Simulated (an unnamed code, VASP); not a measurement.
# Ba16H31 (V_H hop (3.1 A)): VASP beside the unnamed code, part 2 of 3

Wanted: the spread between two codes on one cell, functional and k mesh. The unnamed-code run is a path of several images between two structures; VASP solves one of them, and the two are compared there.

VASP 6.6.1 and the unnamed code.

So far: Starting point; the unnamed code: path of images, LDA.

### 3. VASP: single point, LDA, pair 1

Level of this step: LDA; plane waves and PAW (Ba_sv, H) (VASP).

The same cell, functional (in two slightly different forms) and mesh now go to VASP, with its own data sets.

Lines of VASP's logs that name or quote its potential files are left out.

The input, INCAR:

```
SYSTEM = Ba16H31
PREC = Accurate
ENCUT = 400
EDIFF = 1E-06
NELM = 120
ISMEAR = 0
SIGMA = 0.01
LREAL = Auto
ALGO = Normal
GGA = PW92
NELECT = 190
NBANDS = 127
LORBIT = 11
LWAVE = .FALSE.
LCHARG = .FALSE.
ISIF = 2
ISYM = 0
LASPH = .TRUE.
GGA_COMPAT = .FALSE.
EFERMI = MIDGAP
```

The input, POSCAR:

```
Ba16H31
1.0
   -6.5315608254      4.0733177193      7.6391446071
    6.5315608254     -4.0733177193      7.6391446071
    6.5315608254      4.0733177193     -7.6391446071
Ba H
16 31
Direct
    0.3225525108      0.0777252416      0.0082796749
    0.3141591614      0.5822674675      0.5037292584
    0.8193329901      0.0777478450      0.5050730706
    0.8284500220      0.5822296178      0.0180069588
    0.1745676978      0.4235307487      0.9988804918
    0.1826770089      0.9311209514      0.4983070589
    0.6949630282      0.4321253102      0.4870730944
    0.6751263473      0.9196610770      0.9944170640
    0.1673967212      0.1665679054      0.2391941992
    0.1820963705      0.6899759144      0.7584278857
    0.6772567413      0.1665143555      0.7490471405
    0.6814752472      0.6899911824      0.2578132083
    0.3166842753      0.3165941594      0.7498565395
    0.3186189053      0.8112805195      0.2425156472
    0.8275145427      0.3138419724      0.2362375056
    0.8173521127      0.8135888394      0.7461202886
    0.4744421770      0.1098498734      0.8859705915
    0.4725198237      0.6049288873      0.3897604593
    0.9737703374      0.1098496792      0.3853258653
    0.9650723167      0.6049350911      0.8823128726
    0.0204194718      0.3877171629      0.1172624446
    0.0321727143      0.8985777826      0.6162586102
    0.5270649801      0.8934524925      0.1162663408
    0.0264340162      0.4177346029      0.6279776805
    0.0218291321      0.9046548236      0.1329485127
    0.5397074202      0.4177434043      0.1412307736
    0.5215914068      0.9046054303      0.6327261919
    0.4669167703      0.0800452910      0.3630052085
    0.4756549191      0.5901375736      0.8644126159
    0.9739845032      0.0888261345      0.8647728891
    0.9723535347      0.5843103987      0.3617979544
    0.3434442929      0.1471012652      0.5535518271
    0.3357621858      0.6318904362      0.0460551969
    0.8344682178      0.1253957006      0.0408429597
    0.8450377019      0.6500993929      0.5549837963
    0.1837966005      0.3579031991      0.4577991755
    0.1603119145      0.8674207636      0.9547629899
    0.6500248964      0.3578482917      0.9240003158
    0.6625262365      0.8674529685      0.4570072400
    0.1588095825      0.2144304673      0.8055127937
    0.1625437791      0.7145168137      0.3018761676
    0.6675696672      0.2121149242      0.2944160529
    0.6571491468      0.7015849116      0.7943966592
    0.3508637461      0.2985994084      0.2262278100
    0.3333018640      0.7918034520      0.6976304916
    0.8222534049      0.2986290794      0.6976837931
    0.8440353770      0.7917827625      0.2083519033
```

The input, KPOINTS:

```
Points of the shifted mesh
1
Reciprocal
 0.2500000000  0.2500000000  0.2500000000 1
```

Potentials, in the order of the species: Ba_sv and H (LDA family, release 64).

Launch:

```sh
$ export OMP_NUM_THREADS=3
$ mpirun -np 1 vasp_std
```

Numbers of over 12 decimals in the logs are rounded to 6 here.

What it wrote:

```text
[banner, memory and clock lines left out]
running    1 mpi-ranks, on    1 nodes
[...]
Offloading initialized ...    1 GPUs detected
[...]
|                                                                             |
|               ----> ADVICE to this user running VASP <----                  |
|                                                                             |
|     You enforced a specific xc type in the INCAR file but a different       |
|     [... a line on the potential file left out ...]
|     I HOPE YOU KNOW WHAT YOU ARE DOING!                                     |
|                                                                             |

 LDA part: xc-table for (Slater(with rela. corr.)+PW92), standard interpolation
 POSCAR, INCAR and KPOINTS ok, starting setup
[...]
entering main loop
       N       E                     dE             d eps       ncg     rms          rms(c)
DAV:   1     0.113380471464E+04    0.11338E+04   -0.70089E+04   254   0.106E+03
DAV:   2    -0.770558237827E+02   -0.12109E+04   -0.11718E+04   341   0.241E+02
DAV:   3    -0.176939651978E+03   -0.99884E+02   -0.99443E+02   316   0.721E+01
DAV:   4    -0.182887405351E+03   -0.59478E+01   -0.59422E+01   404   0.145E+01
DAV:   5    -0.183073557431E+03   -0.18615E+00   -0.18613E+00   332   0.282E+00BRMIX: very serious problems
 the old and the new charge density differ
 old charge density:   191.00000 new  190.00000
    0.230E+01
DAV:   6    -0.172965174618E+03    0.10108E+02   -0.12605E+01   292   0.596E+00    0.125E+01
DAV:   7    -0.170269705175E+03    0.26955E+01   -0.13608E+01   324   0.573E+00    0.282E+00
DAV:   8    -0.170310804830E+03   -0.41100E-01   -0.13704E+00   308   0.208E+00    0.795E-01
DAV:   9    -0.170294830717E+03    0.15974E-01   -0.16734E-01   324   0.633E-01    0.313E-01
[...]
DAV:  13    -0.170297377723E+03   -0.19083E-04   -0.92211E-05   308   0.188E-02    0.126E-02
DAV:  14    -0.170297379475E+03   -0.17524E-05   -0.11085E-05   316   0.818E-03    0.573E-03
DAV:  15    -0.170297379664E+03   -0.18867E-06   -0.23063E-06   228   0.312E-03
   1 F= -.17029738E+03 E0= -.17029738E+03  d E =0.000000E+00
```

OUTCAR, selected parts (step 3):

```text
  Total       -7.6949346      8.4592873     -2.9664217     -0.0001780     -0.0013033      0.7896447
  in kB      -15.1651087     16.6714884     -5.8461976     -0.0003509     -0.0025686      1.5562247
  external PRESSURE =      -1.4466060 kB  Pullay stress =       0.0000000 kB

 POSITION                                       TOTAL-FORCE (eV/Angst)
 -----------------------------------------------------------------------------------
     -1.54503      1.03099      2.99453        -0.015762      0.001945     -0.000095
      5.04130      0.95976      2.99987        -0.047871      0.019381     -0.020703
     -1.54479      5.07803      2.99460        -0.015810     -0.001947      0.000032
     -1.49059      1.07628     10.63883        -0.047703     -0.019771     -0.020955
      8.15037      3.05465     -3.06163         0.019156     -0.000207     -0.004884
      8.14323     -1.01889      4.70182         0.029556      0.000034      0.009674
      1.46461      3.05463      4.88917         0.026396     -0.000145     -0.017296
      8.09229      3.05451      4.58632         0.025178      0.000418      0.001377
      1.55690      0.97769      0.72396        -0.012777      0.015683      0.016664
      8.27096      1.02056      0.86815        -0.025499      0.003646     -0.000185
      1.55650      5.13152      0.72361        -0.012439     -0.015550      0.016750
      1.73955      1.01547      8.50736        -0.025416     -0.004317     -0.000153
      4.89715      3.05477     -0.89056         0.021016     -0.000496      0.008176
      4.80186     -1.01892      6.77885         0.019655      0.000524      0.001131
[...]
-----------------------------------------------------------------------------------
    total drift:                               -0.001817     -0.000300     -0.001583

  FREE ENERGIE OF THE ION-ELECTRON SYSTEM (eV)
  ---------------------------------------------------
  free  energy   TOTEN  =      -170.2973796639 eV

  energy  without entropy=     -170.2973796639  energy(sigma->0) =     -170.29737966

[... 3 further parts left out ...]
[key lines of the parts left out:]
E-fermi :   1.1264
```

The run ends at a pressure of -0.14 GPa, with forces up to 0.056 eV/Å.

### 4. Differences

Known differences besides the potentials themselves: the two LDA forms differ slightly; fixed occupations in the unnamed code, narrow Gaussian smearing in VASP; the cutoff is 420 eV in the unnamed code and 400 eV in VASP (PREC = Accurate, projectors in real space); VASP's log shows a relativistic correction to its local exchange, the unnamed code's none. Total energies have different zeros and are not compared.

The largest component of a force difference here is 48 meV/Å. The cell carries a charge of +1 e against a uniform background, so its pressure also hangs on how the neutralising background is counted, and in a defect's cell a gap may be the spacing between its levels.

### 5. The unnamed code: path of images, LDA

With cell and atoms fixed, the geometry can't cause a difference; cores, projectors, grids and the points listed under the comparison can.

The unnamed-code run is a path of several images between two structures; VASP solves one of them, and the two are compared there.

This is the run of step 2 again, met here at its other cell.

### 6. VASP: single point, LDA, pair 2

The same cell, functional (in two slightly different forms) and mesh now go to VASP, with its own data sets.

INCAR is that of step 3.

The input, POSCAR:

```
Ba16H31
1.0
   -6.5315608254      4.0733177193      7.6391446071
    6.5315608254     -4.0733177193      7.6391446071
    6.5315608254      4.0733177193     -7.6391446071
Ba H
16 31
Direct
    0.3237398668      0.0773392204      0.0049254397
    0.3174685672      0.5905211471      0.5073650165
    0.8175487051      0.0781761822      0.5052261923
    0.8219823123      0.5785268576      0.0124595197
    0.1731480080      0.4232367469      0.9975084615
    0.1780780166      0.9294875576      0.4960543069
    0.6929200033      0.4310629664      0.4855590032
    0.6774900683      0.9224005423      0.9974734242
    0.1730010438      0.1637058236      0.2369772459
    0.1818011443      0.6914746964      0.7614604420
    0.6759163219      0.1664973239      0.7510036731
    0.6798373033      0.6896648484      0.2576429795
    0.3224771992      0.3152800379      0.7528108256
    0.3162921942      0.8122037241      0.2423806071
    0.8365549912      0.3150986446      0.2429927376
    0.8169221048      0.8144439233      0.7457418715
    0.4791344880      0.1117150601      0.8873159873
    0.4716064756      0.6060529989      0.3894695958
    0.9756188865      0.1127282991      0.3876511947
    0.9622830778      0.6041045722      0.8796129822
    0.0219244734      0.3884548986      0.1217073919
    0.0276912286      0.8977209540      0.6142465845
    0.5283069194      0.8944079276      0.1178208421
    0.0289659074      0.4179768538      0.6274595692
    0.0203180375      0.9055048069      0.1319103958
    0.5424631533      0.4173799376      0.1429729672
    0.5184484189      0.9018349341      0.6320670919
    0.4704418715      0.0804529349      0.3643025800
    0.4731968903      0.5909442578      0.8663481912
    0.9703507294      0.0882926094      0.8600480669
    0.9742694927      0.5838173595      0.3644283382
    0.3394696907      0.1391222901      0.5479062859
    0.3346265096      0.6332790825      0.0480931837
    0.8409541300      0.1280649253      0.0466704989
    0.8435671268      0.6491887671      0.5547237753
    0.2465472134      0.3618014297      0.4910311887
    0.1606361147      0.8713084616      0.9578629835
    0.6553310485      0.3560868587      0.9335420415
    0.6596327732      0.8666609005      0.4549000267
    0.1575101389      0.2141660317      0.8030231564
    0.1535600716      0.7145513865      0.2941329271
    0.6689148620      0.2126580532      0.2937040855
    0.6594992004      0.7053941520      0.7982740223
    0.3500185149      0.2943401183      0.2165036615
    0.3341220718      0.7971839612      0.7048029142
    0.8201850755      0.2991556465      0.6986895673
    0.8402671429      0.7891893442      0.2044215440
```

KPOINTS is that of step 3.

What it wrote:

```text
[banner, memory and clock lines left out]
running    1 mpi-ranks, on    1 nodes
[...]
Offloading initialized ...    1 GPUs detected
[...]
[... a notice as in an earlier step ...]

 LDA part: xc-table for (Slater(with rela. corr.)+PW92), standard interpolation
 POSCAR, INCAR and KPOINTS ok, starting setup
[...]
entering main loop
       N       E                     dE             d eps       ncg     rms          rms(c)
DAV:   1     0.113301646064E+04    0.11330E+04   -0.70104E+04   254   0.106E+03
DAV:   2    -0.720293132883E+02   -0.12050E+04   -0.11542E+04   349   0.241E+02
DAV:   3    -0.176715195373E+03   -0.10469E+03   -0.10416E+03   308   0.726E+01
DAV:   4    -0.182759264588E+03   -0.60441E+01   -0.60382E+01   396   0.149E+01
DAV:   5    -0.182939980784E+03   -0.18072E+00   -0.18069E+00   324   0.283E+00BRMIX: very serious problems
 the old and the new charge density differ
 old charge density:   191.00000 new  190.00000
    0.230E+01
DAV:   6    -0.172849711760E+03    0.10090E+02   -0.12688E+01   300   0.600E+00    0.124E+01
DAV:   7    -0.170173714449E+03    0.26760E+01   -0.13540E+01   324   0.573E+00    0.282E+00
DAV:   8    -0.170217891327E+03   -0.44177E-01   -0.13794E+00   308   0.210E+00    0.788E-01
DAV:   9    -0.170202967648E+03    0.14924E-01   -0.16020E-01   324   0.620E-01    0.316E-01
[...]
DAV:  13    -0.170205051222E+03   -0.14590E-04   -0.84338E-05   300   0.191E-02    0.132E-02
DAV:  14    -0.170205052431E+03   -0.12091E-05   -0.13946E-05   340   0.890E-03    0.562E-03
DAV:  15    -0.170205052615E+03   -0.18367E-06   -0.19653E-06   204   0.319E-03
   1 F= -.17020505E+03 E0= -.17020505E+03  d E =0.000000E+00
```

Hardware: 1 × NVIDIA H100 80GB HBM3 (shared with other runs) with 1 MPI rank × 3 threads of AMD EPYC 7R13 (Zen 3), shared host.

OUTCAR, selected parts (step 6):

```text
  Total       -7.3732945      8.1487132     -3.0603941      0.1475177     -0.7311896      1.0627378
  in kB      -14.5312233     16.0594116     -6.0313975      0.2907266     -1.4410220      2.0944343
  external PRESSURE =      -1.5010697 kB  Pullay stress =       0.0000000 kB

 POSITION                                       TOTAL-FORCE (eV/Angst)
 -----------------------------------------------------------------------------------
     -1.57721      1.02373      3.02627        -0.018984      0.006597     -0.004236
      5.09735      0.95443      3.06043        -0.055135      0.020135     -0.039055
     -1.52934      5.06965      2.98308        -0.027589      0.000197     -0.007610
     -1.50876      1.04242     10.60351        -0.032671     -0.005513     -0.006991
      8.14876      3.04448     -3.06424         0.022910     -0.000439     -0.008636
      8.14789     -1.04014      4.67142         0.022451     -0.003167      0.019161
      1.46112      3.04446      4.87701         0.021004      0.005622     -0.005758
      8.11471      3.06543      4.60195         0.017337      0.009364      0.000085
      1.48712      1.00315      0.76185         0.001057      0.015184      0.009069
      8.30249      1.02561      0.85417        -0.040688      0.001811      0.001151
      1.57792      5.13410      0.69829        -0.025773     -0.007299      0.009455
      1.74700      1.00943      8.49365        -0.033945      0.003643      0.011288
      4.87002      3.09575     -0.87891         0.036008      0.007097     -0.015952
      4.82220     -1.03271      6.76916         0.023568      0.012899      0.003972
[...]
-----------------------------------------------------------------------------------
    total drift:                               -0.001934      0.000166      0.000044

  FREE ENERGIE OF THE ION-ELECTRON SYSTEM (eV)
  ---------------------------------------------------
  free  energy   TOTEN  =      -170.2050526149 eV

  energy  without entropy=     -170.2050526149  energy(sigma->0) =     -170.20505261

[... 2 parts as in an earlier step ...]

[... 1 further part left out ...]
[key lines of the parts left out:]
E-fermi :   1.1802
```

The run ends at a pressure of -0.15 GPa, with forces up to 0.25 eV/Å.

### 7. Comparison

Forces on 8 of the 47 atoms, those with the largest forces and the largest differences (eV/Å; atoms numbered as in POSCAR):

```csv
atom,"unnamed code x, y, z","VASP x, y, z"
Ba2,"-0.011, 0.010, -0.022","-0.055, 0.020, -0.039"
Ba4,"0.015, 0.011, 0.012","-0.033, -0.006, -0.007"
Ba7,"-0.008, 0.004, 0.011","0.021, 0.006, -0.006"
Ba10,"-0.013, -0.001, 0.000","-0.041, 0.002, 0.001"
Ba12,"-0.008, 0.006, 0.010","-0.034, 0.004, 0.011"
Ba13,"0.011, 0.010, -0.019","0.036, 0.007, -0.016"
Ba15,"-0.003, 0.013, 0.027","0.024, 0.027, 0.040"
H36,"0.075, -0.210, -0.108","0.076, -0.213, -0.110"
```

The forces differ by 10 meV/Å r.m.s., which is 41.0 % of the r.m.s. force of 0.025 eV/Å (both taken over all components). The cell carries a charge of +1 e against a uniform background, so its pressure also hangs on how the neutralising background is counted, and in a defect's cell a gap may be the spacing between its levels.

### 8. The unnamed code: path of images, LDA

A single point takes one fixed geometry, so differences don't come from the geometry; what else differs is listed under the comparison.

The unnamed-code run is a path of several images between two structures; VASP solves one of them, and the two are compared there.

This is the run of step 2 again, met here at its other cell.

(Continued in part 3 of 3.)

[Lines on the potential files, build, host, timing and source positions are cut from VASP's logs without a mark.]

[Logs are printed without paths, hosts, clocks, repeated set-up lines and the standing remarks that a program may print on its own settings, such as how far it seeks lower states.]

[Hosts, paths, dates, database ids (printed as entryN), source tags and the programs' standing remarks are cut or masked in the printed files.]

[VASP runs that did not converge can be left out without a line of their own.]
